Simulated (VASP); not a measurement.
# SrMg (R-3m) in VASP: a series of runs

Runs on SrMg. Level: PBEsol. Tasks: single point.

Program: VASP 6.6.1. These are calculated values, not measurements. Logs are shortened: lines on timing, memory, paths and dates and some standing lists are left out, and cuts for length are marked.

## (1) The cell of the first run

The structure is trigonal, space group R-3m (No. 166). Conventional cell: a = 6.949 Å, b = 6.949 Å, c = 4.255 Å, α = 90.00°, β = 90.00°, γ = 120.00°. Within 2.8 Å of Sr (site symmetry -3m) lie 2 Mg at 2.13 Å. Within 2.8 Å of Mg (site symmetry -3m) lie 2 Sr at 2.13 Å.

## (2) Single point, PBEsol

Contents of INCAR:

```
SYSTEM = SrMg
ALGO = Fast ; EDIFF = 1E-6
ENCUT = 520 ; GGA = PS
ISIF = 2 ; ISMEAR = 0
LASPH = .True. ; LCHARG = .False.
LREAL = .False. ; LWAVE = .False.
NBANDS = 13 ; NELM = 100
PREC = Accurate ; SIGMA = 0.15
```

Contents of KPOINTS:

```
k-points
0
Gamma
  14 14 14
  0 0 0
```

Contents of POSCAR:

```
SrMg
1.0
    4.0947434122     -0.8189486824     -0.8189486824
   -0.8189486824      4.0947434122     -0.8189486824
   -0.8189486824     -0.8189486824      4.0947434122
Sr Mg
1 1
Direct
    0.5000000000      0.5000000000      0.5000000000
    0.0000000000      0.0000000000      0.0000000000
```

Potentials or basis: VASP PAW PBE potentials, release 64 (Sr_sv, Mg).

Run with:

```console
$ cat potpaw_PBE.64/Sr_sv/POTCAR potpaw_PBE.64/Mg/POTCAR > POTCAR
$ mpirun -np 1 vasp_std > vasp.out
```

OUTCAR:

```text
SYSTEM = SrMg
   EDIFF = 1E-6
   ENCUT = 520
   GGA = PS
   ISIF = 2
   ISMEAR = 0
   LASPH = .True.
   LREAL = .False.
   NELM = 100
   PREC = Accurate

 ion  position               nearest neighbor table
   1  0.500  0.500  0.500-   2 2.13   2 2.13   2 4.07   2 4.07   2 4.07   2 4.07   2 4.07   2 4.07

   2  0.000  0.000  0.000-   1 2.13   1 2.13   1 4.07   1 4.07   1 4.07   1 4.07   1 4.07   1 4.07

 -----------------------------------------------------------------------------
|                                                                             |
|           W    W    AA    RRRRR   N    N  II  N    N   GGGG   !!!           |
|           W    W   A  A   R    R  NN   N  II  NN   N  G    G  !!!           |
|           W    W  A    A  R    R  N N  N  II  N N  N  G       !!!           |
|           W WW W  AAAAAA  RRRRR   N  N N  II  N  N N  G  GGG   !            |
|           WW  WW  A    A  R   R   N   NN  II  N   NN  G    G                |
|           W    W  A    A  R    R  N    N  II  N    N   GGGG   !!!           |
|                                                                             |
|     The distance between some ions is very small. Please check the          |
|     nearest-neighbor list in the OUTCAR file.                               |
|     I HOPE YOU KNOW WHAT YOU ARE DOING!                                     |
|                                                                             |
 -----------------------------------------------------------------------------

  LATTYP: Found a body centered cubic cell.
 ALAT       =     4.9136920946

  Lattice vectors:

 A1 = (   4.0947434122,  -0.8189486824,  -0.8189486824)
 A2 = (  -0.8189486824,   4.0947434122,  -0.8189486824)
 A3 = (  -0.8189486824,  -0.8189486824,   4.0947434122)

Analysis of symmetry for initial positions (statically):
=====================================================================
 Subroutine PRICEL returns:
 Original cell was already a primitive cell.

 Routine SETGRP: Setting up the symmetry group for a
 body centered cubic supercell.

 Subroutine GETGRP returns: Found 12 space group operations
 (whereof 12 operations were pure point group operations)
 out of a pool of 48 trial point group operations.

The static configuration has the point symmetry D_3d.

Analysis of symmetry for dynamics (positions and initial velocities):
=====================================================================
 Subroutine PRICEL returns:
 Original cell was already a primitive cell.

 Routine SETGRP: Setting up the symmetry group for a
 body centered cubic supercell.

 Subroutine GETGRP returns: Found 12 space group operations
 (whereof 12 operations were pure point group operations)
 out of a pool of 48 trial point group operations.

The dynamic configuration has the point symmetry D_3d.

 Subroutine INISYM returns: Found 12 space group operations
 (whereof 12 operations are pure point group operations),
 and found     1 'primitive' translations

----------------------------------------------------------------------------------------

                                     Primitive cell

  volume of cell :      59.3190

  direct lattice vectors                    reciprocal lattice vectors
     4.094743412 -0.818948682 -0.818948682     0.271350607  0.067837652  0.067837652
    -0.818948682  4.094743412 -0.818948682     0.067837652  0.271350607  0.067837652
    -0.818948682 -0.818948682  4.094743412     0.067837652  0.067837652  0.271350607

  length of vectors
     4.255382180  4.255382180  4.255382180     0.287810782  0.287810782  0.287810782

  position of ions in fractional coordinates (direct lattice)
     0.500000000  0.500000000  0.500000000
     0.000000000  0.000000000  0.000000000

  ion indices of the primitive-cell ions
   primitive index   ion index
                 1           1
                 2           2

----------------------------------------------------------------------------------------

 KPOINTS: k-points

Automatic generation of k-mesh.
 Grid dimensions read from file:
 generate k-points for:   14   14   14

 Generating k-lattice:

  Cartesian coordinates                     Fractional coordinates (reciprocal lattice)
     0.019382186  0.004845547  0.004845547     0.071428571  0.000000000  0.000000000
     0.004845547  0.019382186  0.004845547     0.000000000  0.071428571  0.000000000
     0.004845547  0.004845547  0.019382186     0.000000000  0.000000000  0.071428571

  Length of vectors
     0.020557913  0.020557913  0.020557913

  Shift w.r.t. Gamma in fractional coordinates (k-lattice)
     0.000000000  0.000000000  0.000000000

 Subroutine IBZKPT returns following result:
 ===========================================

 Found    288 irreducible k-points:

 Following reciprocal coordinates:
            Coordinates               Weight
  0.000000  0.000000  0.000000      1.000000
  0.071429  0.000000  0.000000      6.000000
  0.071429  0.000000 -0.071429      6.000000
  0.142857  0.000000  0.000000      6.000000
  0.142857  0.000000 -0.142857      6.000000
  0.214286  0.000000  0.000000      6.000000
[... 16 lines left out ...]
  0.214286  0.071429  0.000000     12.000000
  0.285714  0.000000 -0.214286     12.000000
 [... further k-points ...]
   k-points           NKPTS =    288   k-points in BZ     NKDIM =    288   number of bands    NBANDS=     13
   number of dos      NEDOS =    301   number of ions     NIONS =      2
   total plane-waves  NPLWV =  32768
   dimension x,y,z NGX =    32 NGY =   32 NGZ =   32
   dimension x,y,z NGXF=    64 NGYF=   64 NGZF=   64
   ions per type =               1   1
   NGX,Y,Z   is equivalent  to a cutoff of  12.50, 12.50, 12.50 a.u.
   NGXF,Y,Z  is equivalent  to a cutoff of  25.00, 25.00, 25.00 a.u.
 SYSTEM =  SrMg
   PREC   = accura    normal or accurate (medium, high low for compatibility)
   ISTART =      0    job   : 0-new  1-cont  2-samecut
   ICHARG =      2    charge: 1-file 2-atom 10-const
   ISPIN  =      1    spin polarized calculation?
   LNONCOLLINEAR =      F non collinear calculations
   LSORBIT =      F    spin-orbit coupling
   LASPH  =      T    aspherical Exc in radial PAW
   ENCUT  =  520.0 eV  38.22 Ry    6.18 a.u.   7.91  7.91  7.91*2*pi/ulx,y,z
   NELM   =    100;   NELMIN=  2; NELMDL= -5     # of ELM steps
   EDIFF  = 0.1E-05   stopping-criterion for ELM
   LREAL  =      F    real-space projection
   EDIFFG = 0.1E-04   stopping-criterion for IOM
   NSW    =      0    number of steps for IOM
   IBRION =     -1    ionic relax: 0-MD 1-quasi-New 2-CG
   NFREE  =      0    steps in history (QN), initial steepest desc. (CG)
   ISIF   =      2    stress and relaxation
   ISYM   =      2    0-nonsym 1-usesym 2-fastsym
   POTIM  = 0.5000    time-step for ionic-motion
   TEBEG  =    0.0;   TEEND  =   0.0 temperature during run
   PSTRESS=    0.0 pullay stress
   NELECT =      12.0000    total number of electrons
   NUPDOWN=      -1.0000    fix difference up-down
   EMIN   =  10.00;   EMAX   =-10.00  energy-range for DOS
   EFERMI =   0.00;   METHOD = LEGACY
   ISMEAR =     0;   SIGMA  =   0.15  broadening in eV -4-tet -1-fermi 0-gaus
   EFERMI_NEDOS =   21; number of points for ismear=-14 and -15
   IALGO  =     68    algorithm
   IMIX   =      4    mixing-type and parameters
     AMIX     =   0.40;   BMIX     =  1.00
     AMIX_MAG =   1.60;   BMIX_MAG =  1.00
  volume/ion in A,a.u.               =      29.66       200.15
  Fermi-wavevector in a.u.,A,eV,Ry     =   0.961031  1.816085 12.566071  0.923580
  Thomas-Fermi vector in A             =   2.090367
   LORBIT       =      0    0 simple, 1 ext, 2 COOP (PROOUT), +10 PAW based schemes
   GGA     = PS    functional components
   LHFCALC =     F    Hartree Fock is set to
   AEXX    =    0.0000 exact exchange contribution
   IVDW    =     0    specifies the selected vdW correction
   LEPSILON=     F    determine dielectric tensor
   LRPA    =     F    only Hartree local field effects (RPA)
 non-spin polarized calculation
 RMM-DIIS sequential band-by-band and
 Gauss-broadening in eV      SIGMA  =   0.15
  energy-cutoff  :      520.00
  volume of cell :       59.32
 maximum number of plane-waves:      1638
   NGX = 15   NGY = 15   NGZ = 15

 number of electron      12.0000000 magnetization

 Free energy of the ion-electron system (eV)
  ---------------------------------------------------
  ext. energy  EPLUGINS =         0.00000000
  ---------------------------------------------------
  free energy    TOTEN  =         2.90947261 eV

  energy without entropy =        2.92704632  energy(sigma->0) =        2.91825947

 E-fermi :   2.4002     XC(G=0):  -8.5693

 val. band max:        2.3965275093   @ k =  -0.4286  -0.3571  -0.2143
 cond. band min:       2.4008459520   @ k =   0.2143   0.1429   0.0714
 fundamental gap:      0.0043184427
 Fermi energy:         2.4001608398

 k-point     1 :       0.0000    0.0000    0.0000
  band No.  band energies     occupation
      1     -34.3147      2.00000
      2     -17.1662      2.00000
      3     -15.9632      2.00000
      4     -15.9632      2.00000
      5      -2.1719      2.00000
      6       3.6113      0.00000
      7       3.7208      0.00000
      8       3.7208      0.00000
      9       5.1227      0.00000
     10       5.1227      0.00000
     11       7.5957      0.00000
     12       7.5957      0.00000
     13      10.1573      0.00000

 k-point     2 :       0.0714    0.0000    0.0000
  band No.  band energies     occupation
      1     -34.3121      2.00000
      2     -17.1833      2.00000
      3     -15.9684      2.00000
      4     -15.9640      2.00000
      5      -2.0854      2.00000
      6       3.5283      0.00000
      7       3.6539      0.00000
      8       3.7077      0.00000
      9       5.1064      0.00000
     10       5.1264      0.00000
     11       7.7718      0.00000
     12       7.8934      0.00000
     13      10.2707      0.00000

 k-point     3 :       0.0714    0.0000   -0.0714
  band No.  band energies     occupation
      1     -34.3142      2.00000
      2     -17.1670      2.00000
      3     -15.9716      2.00000
      4     -15.9651      2.00000
      5      -2.0962      2.00000
      6       3.5276      0.00000
      7       3.7370      0.00000
      8       3.7689      0.00000
      9       4.9228      0.00000
     10       5.1333      0.00000
     11       7.6685      0.00000
     12       7.7576      0.00000
     13      10.3812      0.00000

 k-point     4 :       0.1429    0.0000    0.0000
  band No.  band energies     occupation
      1     -34.3046      2.00000
      2     -17.2311      2.00000
      3     -15.9829      2.00000
      4     -15.9660      2.00000
      5      -1.8315      2.00000
      6       3.1260      0.00000
      7       3.4814      0.00000
      8       3.8993      0.00000
      9       5.0850      0.00000
     10       5.2120      0.00000
     11       8.2572      0.00000
     12       8.5569      0.00000
     13      10.0760      0.00000

 k-point     5 :       0.1429    0.0000   -0.1429
  band No.  band energies     occupation
      1     -34.3127      2.00000
      2     -17.1693      2.00000
      3     -15.9949      2.00000
      4     -15.9702      2.00000
      5      -1.8744      2.00000
      6       3.2864      0.00000
      7       3.7903      0.00000
      8       3.9020      0.00000
      9       4.4868      0.00000
     10       5.1918      0.00000
     11       7.8106      0.00000
     12       8.1062      0.00000
     13      10.7867      0.00000
[... 257 lines left out ...]
 k-point    22 :       0.2143   -0.1429   -0.0714
  band No.  band energies     occupation
      1     -34.3113      2.00000
      2     -17.1714      2.00000
      3     -16.0146      2.00000
      4     -15.9760      2.00000
      5      -1.6605      2.00000
      6       3.0982      0.00000
      7       3.7787      0.00000
      8       4.0425      0.00000
      9       4.1538      0.00000
     10       5.3339      0.00000
     11       7.9086      0.00000
     12       8.2136      0.00000
     13      10.5265      0.00000

 k-point    23 :       0.2143    0.0714    0.0000
  band No.  band energies     occupation
      1     -34.2828      2.00000
      2     -17.3730      2.00000
      3     -16.0058      2.00000
      4     -15.9753      2.00000
      5      -1.0975      2.00000
      6       2.3830      1.12855
      7       2.9664      0.00000
      8       4.4682      0.00000
      9       5.2786      0.00000
     10       5.5838      0.00000
     11       7.7488      0.00000
     12       9.2029      0.00000
     13       9.9507      0.00000

 k-point    24 :       0.2857    0.0000   -0.2143
  band No.  band energies     occupation
      1     -34.3069      2.00000
      2     -17.1913      2.00000
      3     -16.0474      2.00000
      4     -15.9815      2.00000
      5      -1.2444      2.00000
      6       2.6697      0.01104
      7       3.5349      0.00000
      8       4.0772      0.00000
      9       4.3510      0.00000
     10       5.5735      0.00000
     11       7.7533      0.00000
     12       8.4371      0.00000
     13       9.6189      0.00000

 [... further k-points ...]

------------------------ aborting loop because EDIFF is reached ----------------------------------------

  FORCE on cell =-STRESS in cart. coord.  units (eV):
  Direction    XX          YY          ZZ          XY          YZ          ZX
  --------------------------------------------------------------------------------------
  -------------------------------------------------------------------------------------
  Total        8.5982518      8.5982518      8.5982518     12.3409218     12.3409218     12.3409218
  in kB      232.2345967    232.2345967    232.2345967    333.3222924    333.3222924    333.3222924
  external PRESSURE =     232.2345967 kB  Pullay stress =       0.0000000 kB

 VOLUME and BASIS-vectors are now :
 -----------------------------------------------------------------------------
  energy-cutoff  :      520.00
  volume of cell :       59.32
      direct lattice vectors                 reciprocal lattice vectors
     4.094743412 -0.818948682 -0.818948682     0.271350607  0.067837652  0.067837652
    -0.818948682  4.094743412 -0.818948682     0.067837652  0.271350607  0.067837652
    -0.818948682 -0.818948682  4.094743412     0.067837652  0.067837652  0.271350607

 POSITION                                       TOTAL-FORCE (eV/Angst)
 -----------------------------------------------------------------------------------
      1.22842      1.22842      1.22842         0.000000      0.000000      0.000000
      0.00000      0.00000      0.00000        -0.000000     -0.000000      0.000000
 -----------------------------------------------------------------------------------
    total drift:                                0.000000     -0.000000     -0.000000

  FREE ENERGIE OF THE ION-ELECTRON SYSTEM (eV)
  ---------------------------------------------------
  free  energy   TOTEN  =         2.9094726084 eV

  energy  without entropy=        2.9270463222  energy(sigma->0) =        2.91825947
```

It took 67 s on 1 thread of Intel Xeon 6975P-C (Granite Rapids), shared host; peak memory 0.38 GiB.

Results:

* Free energy: 2.9095 eV
* Pressure: 23.2 GPa
* Band gap on the k mesh: zero (bands 6 and 7 overlap by 1.86 eV)

Levels at points of the mesh, in eV from the Fermi level:
| k point | band 2 | band 3 | band 4 | band 5 | band 6 | band 7 | band 8 | band 9 | band 10 | band 11 |
| --- | --- | --- | --- | --- | --- | --- | --- | --- | --- | --- |
| (0.00, 0.00, 0.00) | -19.57 | -18.36 | -18.36 | -4.57 | 1.21 | 1.32 | 1.32 | 2.72 | 2.72 | 5.20 |
| (0.50, 0.00, 0.00) | -19.90 | -18.46 | -18.38 | -1.83 | -1.13 | 0.33 | 2.40 | 2.92 | 3.24 | 4.84 |
| (0.50, 0.00, 0.50) | -19.58 | -18.53 | -18.40 | -2.31 | -0.74 | 0.46 | 1.81 | 2.41 | 3.73 | 5.05 |
| (0.50, 0.50, 0.50) | -19.89 | -18.49 | -18.49 | -1.37 | -1.37 | 1.76 | 2.34 | 3.00 | 3.00 | 4.42 |

Caveat: the cell stands under pressure; the PAW data sets were made with another functional, which shifts forces and pressure a little.

## (3) Single point, PBEsol

Contents of INCAR:

```
SYSTEM = SrMg
  PREC = Accurate
  ENCUT = 520
  EDIFF = 1E-6
  ISMEAR = 0
  SIGMA = 0.15
  LREAL = .False.
  LASPH = .True.
  NELM = 60
  ALGO = Fast
  ISIF = 2
  LWAVE = .False.
  LCHARG = .False.
  GGA = PS
  NBANDS = 13
```

Contents of KPOINTS:

```
regular mesh
0
Gamma
  14 14 14
  0 0 0
```

Contents of POSCAR:

```
SrMg
1.0
    3.9490551022     -0.4225926124     -0.4225926124
   -0.4225926124      3.9490551022     -0.4225926124
   -0.4225926124     -0.4225926124      3.9490551022
Sr Mg
1 1
Direct
    0.5000000000      0.5000000000      0.5000000000
    0.0000000000      0.0000000000      0.0000000000
```

Potentials or basis: VASP PAW PBE potentials, release 64 (Sr_sv, Mg).

Run with:

```console
$ cat potpaw_PBE.64/Sr_sv/POTCAR potpaw_PBE.64/Mg/POTCAR > POTCAR
$ mpirun -np 1 vasp_std > vasp.out
```

It took 82 s on 1 thread of Intel Xeon 6975P-C (Granite Rapids), shared host; peak memory 0.37 GiB.

It converged, with:

```yaml
Free_energy: -2.3617 eV
Pressure: 7.9 GPa
Band_gap_on_the_k_mesh: zero (bands 6 and 7 overlap by 1.85 eV)
```

Stress tensor (GPa, compression positive):
```
 7.89 10.49 10.49
10.49  7.89 10.49
10.49 10.49  7.89
```

Levels at points of the mesh, in eV from the Fermi level:
```tsv
k point	band 4	band 5	band 6	band 7	band 8	band 9
(0.00, 0.00, 0.00)	-17.62	-5.17	0.86	0.86	2.91	4.33
(0.50, 0.00, 0.00)	-17.61	-2.32	-2.29	1.03	1.61	3.94
(0.50, 0.50, 0.00)	-17.65	-2.54	-0.57	0.42	1.77	2.57
(0.50, 0.50, 0.50)	-17.84	-1.19	-1.19	0.17	1.04	2.95
```

Caveat: the cell stands under pressure; the PAW data sets were made with another functional, which shifts forces and pressure a little.

(Part 1 of 2 ends here.)
